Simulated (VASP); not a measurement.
# Lu3Al (Pm-3m) in VASP: a series of runs, part 2 of 2

VASP 6.6.1.

## (6) Single point, LDA

This run uses another cell than the first one, of 25.75 Å³/atom.

File INCAR:

```
PREC = Accurate
ENCUT = 520
EDIFF = 1E-6
ISMEAR = 1
SIGMA = 0.1
LREAL = F
LASPH = T
NELM = 60
ALGO = Normal
ISIF = 2
LWAVE = F
LCHARG = T
GGA = CA
LELF = T
LVHAR = T
NBANDS = 47
```

File KPOINTS:

```
regular mesh
0
Gamma
  5 5 5
```

File POSCAR:

```
Lu3Al
1.0
    4.6874326397      0.0000000000      0.0000000000
    0.0000000000      4.6874326397      0.0000000000
    0.0000000000      0.0000000000      4.6874326397
Lu Al
3 1
Direct
    0.0000000000      0.5000000000      0.5000000000
    0.5000000000      0.0000000000      0.5000000000
    0.5000000000      0.5000000000      0.0000000000
    0.0000000000      0.0000000000      0.0000000000
```

Potentials or basis: VASP PAW PBE potentials, release 64 (Lu, Al).

Launch:

```console
$ cat potpaw_PBE.64/Lu/POTCAR potpaw_PBE.64/Al/POTCAR > POTCAR
$ mpirun -np 1 vasp_std > vasp.out
```

OUTCAR:

```text
PREC = Accurate
   ENCUT = 520
   EDIFF = 1E-6
   ISMEAR = 1
   LREAL = F
   LASPH = T
   NELM = 60
   ISIF = 2
   GGA = CA

 ion  position               nearest neighbor table
   1  0.000  0.500  0.500-   2 3.31   3 3.31   4 3.31   3 3.31   4 3.31   2 3.31   4 3.31   4 3.31
                             2 3.31   3 3.31   3 3.31   2 3.31
   2  0.500  0.000  0.500-   1 3.31   3 3.31   4 3.31   3 3.31   4 3.31   1 3.31   3 3.31   3 3.31
                             1 3.31   4 3.31   4 3.31   1 3.31
   3  0.500  0.500  0.000-   1 3.31   2 3.31   4 3.31   1 3.31   2 3.31   2 3.31   4 3.31   2 3.31
                             1 3.31   4 3.31   1 3.31   4 3.31
   4  0.000  0.000  0.000-   1 3.31   2 3.31   3 3.31   1 3.31   2 3.31   1 3.31   3 3.31   1 3.31
                             2 3.31   3 3.31   2 3.31   3 3.31

  LATTYP: Found a simple cubic cell.
 ALAT       =     4.6874326397

  Lattice vectors:

 A1 = (   4.6874326397,   0.0000000000,   0.0000000000)
 A2 = (   0.0000000000,   4.6874326397,   0.0000000000)
 A3 = (   0.0000000000,   0.0000000000,   4.6874326397)

Analysis of symmetry for initial positions (statically):
=====================================================================
 Subroutine PRICEL returns:
 Original cell was already a primitive cell.

 Routine SETGRP: Setting up the symmetry group for a
 simple cubic supercell.

 Subroutine GETGRP returns: Found 48 space group operations
 (whereof 48 operations were pure point group operations)
 out of a pool of 48 trial point group operations.

The static configuration has the point symmetry O_h .

Analysis of symmetry for dynamics (positions and initial velocities):
=====================================================================
 Subroutine PRICEL returns:
 Original cell was already a primitive cell.

 Routine SETGRP: Setting up the symmetry group for a
 simple cubic supercell.

 Subroutine GETGRP returns: Found 48 space group operations
 (whereof 48 operations were pure point group operations)
 out of a pool of 48 trial point group operations.

The dynamic configuration has the point symmetry O_h .

 Subroutine INISYM returns: Found 48 space group operations
 (whereof 48 operations are pure point group operations),
 and found     1 'primitive' translations

----------------------------------------------------------------------------------------

                                     Primitive cell

  volume of cell :     102.9924

  direct lattice vectors                    reciprocal lattice vectors
     4.687432640  0.000000000  0.000000000     0.213336399  0.000000000  0.000000000
     0.000000000  4.687432640  0.000000000     0.000000000  0.213336399  0.000000000
     0.000000000  0.000000000  4.687432640     0.000000000  0.000000000  0.213336399

  length of vectors
     4.687432640  4.687432640  4.687432640     0.213336399  0.213336399  0.213336399

  position of ions in fractional coordinates (direct lattice)
     0.000000000  0.500000000  0.500000000
     0.500000000  0.000000000  0.500000000
     0.500000000  0.500000000  0.000000000
     0.000000000  0.000000000  0.000000000

  ion indices of the primitive-cell ions
   primitive index   ion index
                 1           1
                 2           2
                 3           3
                 4           4

[... 32 lines left out ...]
  0.400000  0.200000  0.000000     24.000000
  0.400000  0.400000  0.000000     12.000000
  0.200000  0.200000  0.200000      8.000000
  0.400000  0.200000  0.200000     24.000000
  0.400000  0.400000  0.200000     24.000000
  0.400000  0.400000  0.400000      8.000000
   k-points           NKPTS =     10   k-points in BZ     NKDIM =     10   number of bands    NBANDS=     47
   number of dos      NEDOS =    301   number of ions     NIONS =      4
   total plane-waves  NPLWV =  46656
   dimension x,y,z NGX =    36 NGY =   36 NGZ =   36
   dimension x,y,z NGXF=    72 NGYF=   72 NGZF=   72
   ions per type =               3   1
   NGX,Y,Z   is equivalent  to a cutoff of  12.77, 12.77, 12.77 a.u.
   NGXF,Y,Z  is equivalent  to a cutoff of  25.54, 25.54, 25.54 a.u.
 SYSTEM =  unknown system
   PREC   = accura    normal or accurate (medium, high low for compatibility)
   ISTART =      0    job   : 0-new  1-cont  2-samecut
   ICHARG =      2    charge: 1-file 2-atom 10-const
   ISPIN  =      1    spin polarized calculation?
   LNONCOLLINEAR =      F non collinear calculations
   LSORBIT =      F    spin-orbit coupling
   LASPH  =      T    aspherical Exc in radial PAW
   ENCUT  =  520.0 eV  38.22 Ry    6.18 a.u.   8.72  8.72  8.72*2*pi/ulx,y,z
   NELM   =     60;   NELMIN=  2; NELMDL= -5     # of ELM steps
   EDIFF  = 0.1E-05   stopping-criterion for ELM
   LREAL  =      F    real-space projection
   EDIFFG = 0.1E-04   stopping-criterion for IOM
   NSW    =      0    number of steps for IOM
   IBRION =     -1    ionic relax: 0-MD 1-quasi-New 2-CG
   NFREE  =      0    steps in history (QN), initial steepest desc. (CG)
   ISIF   =      2    stress and relaxation
   ISYM   =      2    0-nonsym 1-usesym 2-fastsym
   POTIM  = 0.5000    time-step for ionic-motion
   TEBEG  =    0.0;   TEEND  =   0.0 temperature during run
   PSTRESS=    0.0 pullay stress
   NELECT =      78.0000    total number of electrons
   NUPDOWN=      -1.0000    fix difference up-down
   EMIN   =  10.00;   EMAX   =-10.00  energy-range for DOS
   EFERMI =   0.00;   METHOD = LEGACY
   ISMEAR =     1;   SIGMA  =   0.10  broadening in eV -4-tet -1-fermi 0-gaus
   EFERMI_NEDOS =   21; number of points for ismear=-14 and -15
   IALGO  =     38    algorithm
   IMIX   =      4    mixing-type and parameters
     AMIX     =   0.40;   BMIX     =  1.00
     AMIX_MAG =   1.60;   BMIX_MAG =  1.00
  volume/ion in A,a.u.               =      25.75       173.76
  Fermi-wavevector in a.u.,A,eV,Ry     =   1.492238  2.819920 30.297089  2.226773
  Thomas-Fermi vector in A             =   2.604791
   LORBIT       =      0    0 simple, 1 ext, 2 COOP (PROOUT), +10 PAW based schemes
   GGA     = CA    functional components
   LHFCALC =     F    Hartree Fock is set to
   AEXX    =    0.0000 exact exchange contribution
   IVDW    =     0    specifies the selected vdW correction
   LEPSILON=     F    determine dielectric tensor
   LRPA    =     F    only Hartree local field effects (RPA)
 non-spin polarized calculation
 Methfessel and Paxton  Order N= 1 SIGMA  =   0.10
  energy-cutoff  :      520.00
  volume of cell :      102.99
 maximum number of plane-waves:      2794
 NGX is ok and might be reduce to    36
   NGX = 17   NGY = 17   NGZ = 17

 number of electron      77.9999969 magnetization

 Free energy of the ion-electron system (eV)
  ---------------------------------------------------
  ext. energy  EPLUGINS =         0.00000000
  ---------------------------------------------------
  free energy    TOTEN  =       -20.35870979 eV

  energy without entropy =      -20.34913384  energy(sigma->0) =      -20.35551780

 E-fermi :   2.8193     XC(G=0): -10.9231

 val. band max:        2.7546550688   @ k =   0.2000   0.2000   0.2000
 cond. band min:       2.8202403592   @ k =   0.4000   0.2000   0.0000
 fundamental gap:      0.0655852904
 Fermi energy:         2.8192641673

 k-point     1 :       0.0000    0.0000    0.0000
  band No.  band energies     occupation
      1     -53.1585      2.00000
      2     -53.1051      2.00000
      3     -53.1051      2.00000
      4     -24.2567      2.00000
      5     -24.2567      2.00000
      6     -24.2567      2.00000
[... 489 lines left out ...]
     46       5.9573      0.00000
     47       5.9573      0.00000

------------------------ aborting loop because EDIFF is reached ----------------------------------------

  FORCE on cell =-STRESS in cart. coord.  units (eV):
  Direction    XX          YY          ZZ          XY          YZ          ZX
  --------------------------------------------------------------------------------------
  -------------------------------------------------------------------------------------
  Total       -4.0321196     -4.0321196     -4.0321196     -0.0000000      0.0000000     -0.0000000
  in kB      -62.7247398    -62.7247398    -62.7247398     -0.0000000      0.0000000     -0.0000000
  external PRESSURE =     -62.7247398 kB  Pullay stress =       0.0000000 kB

 VOLUME and BASIS-vectors are now :
 -----------------------------------------------------------------------------
  energy-cutoff  :      520.00
  volume of cell :      102.99
      direct lattice vectors                 reciprocal lattice vectors
     4.687432640  0.000000000  0.000000000     0.213336399  0.000000000  0.000000000
     0.000000000  4.687432640  0.000000000     0.000000000  0.213336399  0.000000000
     0.000000000  0.000000000  4.687432640     0.000000000  0.000000000  0.213336399

 POSITION                                       TOTAL-FORCE (eV/Angst)
 -----------------------------------------------------------------------------------
      0.00000      2.34372      2.34372         0.000000      0.000000      0.000000
      2.34372      0.00000      2.34372         0.000000      0.000000      0.000000
      2.34372      2.34372      0.00000         0.000000      0.000000      0.000000
      0.00000      0.00000      0.00000         0.000000      0.000000      0.000000
 -----------------------------------------------------------------------------------
    total drift:                                0.000000      0.000000      0.000000

  FREE ENERGIE OF THE ION-ELECTRON SYSTEM (eV)
  ---------------------------------------------------
  free  energy   TOTEN  =       -20.3587097881 eV

  energy  without entropy=      -20.3491338377  energy(sigma->0) =      -20.35551780
```

stdout:

```text
POSCAR found type information on POSCAR LuAl
 POSCAR found :  2 types and       4 ions
 scaLAPACK will be used
 -----------------------------------------------------------------------------
|                                                                             |
|                                                                             |
|     You enforced a specific xc type in the INCAR file but a different       |
|     I HOPE YOU KNOW WHAT YOU ARE DOING!                                     |
|                                                                             |
 -----------------------------------------------------------------------------

 LDA part: xc-table for (Slater(with rela. corr.)+CA(PZ))
 , standard interpolation
 POSCAR, INCAR and KPOINTS ok, starting setup
 FFT: planning ... GRIDC
 FFT: planning ... GRID_SOFT
 FFT: planning ... GRID
 WAVECAR not read
 entering main loop
```

Wall time 61 s (1 thread of Intel Xeon 8259CL, shared host); peak memory 0.19 GiB.

Results:

| Item | Value |
| --- | --- |
| Free energy | -20.3587 eV |
| Pressure | -6.3 GPa |
| Band gap on the k mesh | zero (bands 39 and 40 overlap by 0.66 eV) |

Levels at points of the mesh, in eV from the Fermi level:
```
           k point  band 37  band 38  band 39  band 40  band 41  band 42
(0.00, 0.00, 0.00)    -1.32    -0.48    -0.48    -0.48     0.68     0.68
```

Caveat: the cell stands under tension; the PAW data sets were made with another functional, which shifts forces and pressure a little; spin-orbit coupling is left out, which moves the levels of the heavy elements.

## (7) Overview

| cell | gap on the mesh (eV) | pressure (GPa) |
| --- | --- | --- |
| a = 4.434 Å, 4 atoms | none | 3.3 |
| a = 4.500 Å, 4 atoms | none | 0.2 |
| a = 4.564 Å, 4 atoms | none | -2.4 |
| a = 4.627 Å, 4 atoms | none | -4.4 |
| a = 4.687 Å, 4 atoms | none | -6.3 |

Alike in all rows: task single point; level LDA; potentials or basis VASP PAW PBE potentials, release 64 (Lu, Al); no spin polarisation; k mesh 5 × 5 × 5; cutoff (eV) 520; smearing methfessel-paxton 0.1 eV.

Caveats: the PAW data sets were made with another functional, which shifts forces and pressure a little; spin-orbit coupling is left out, which moves the levels of the heavy elements; the cell stands under tension (at least some runs); the cell stands under pressure (at least some runs).

Total energies depend on the potentials used, so only differences within one code and one set of settings carry meaning.
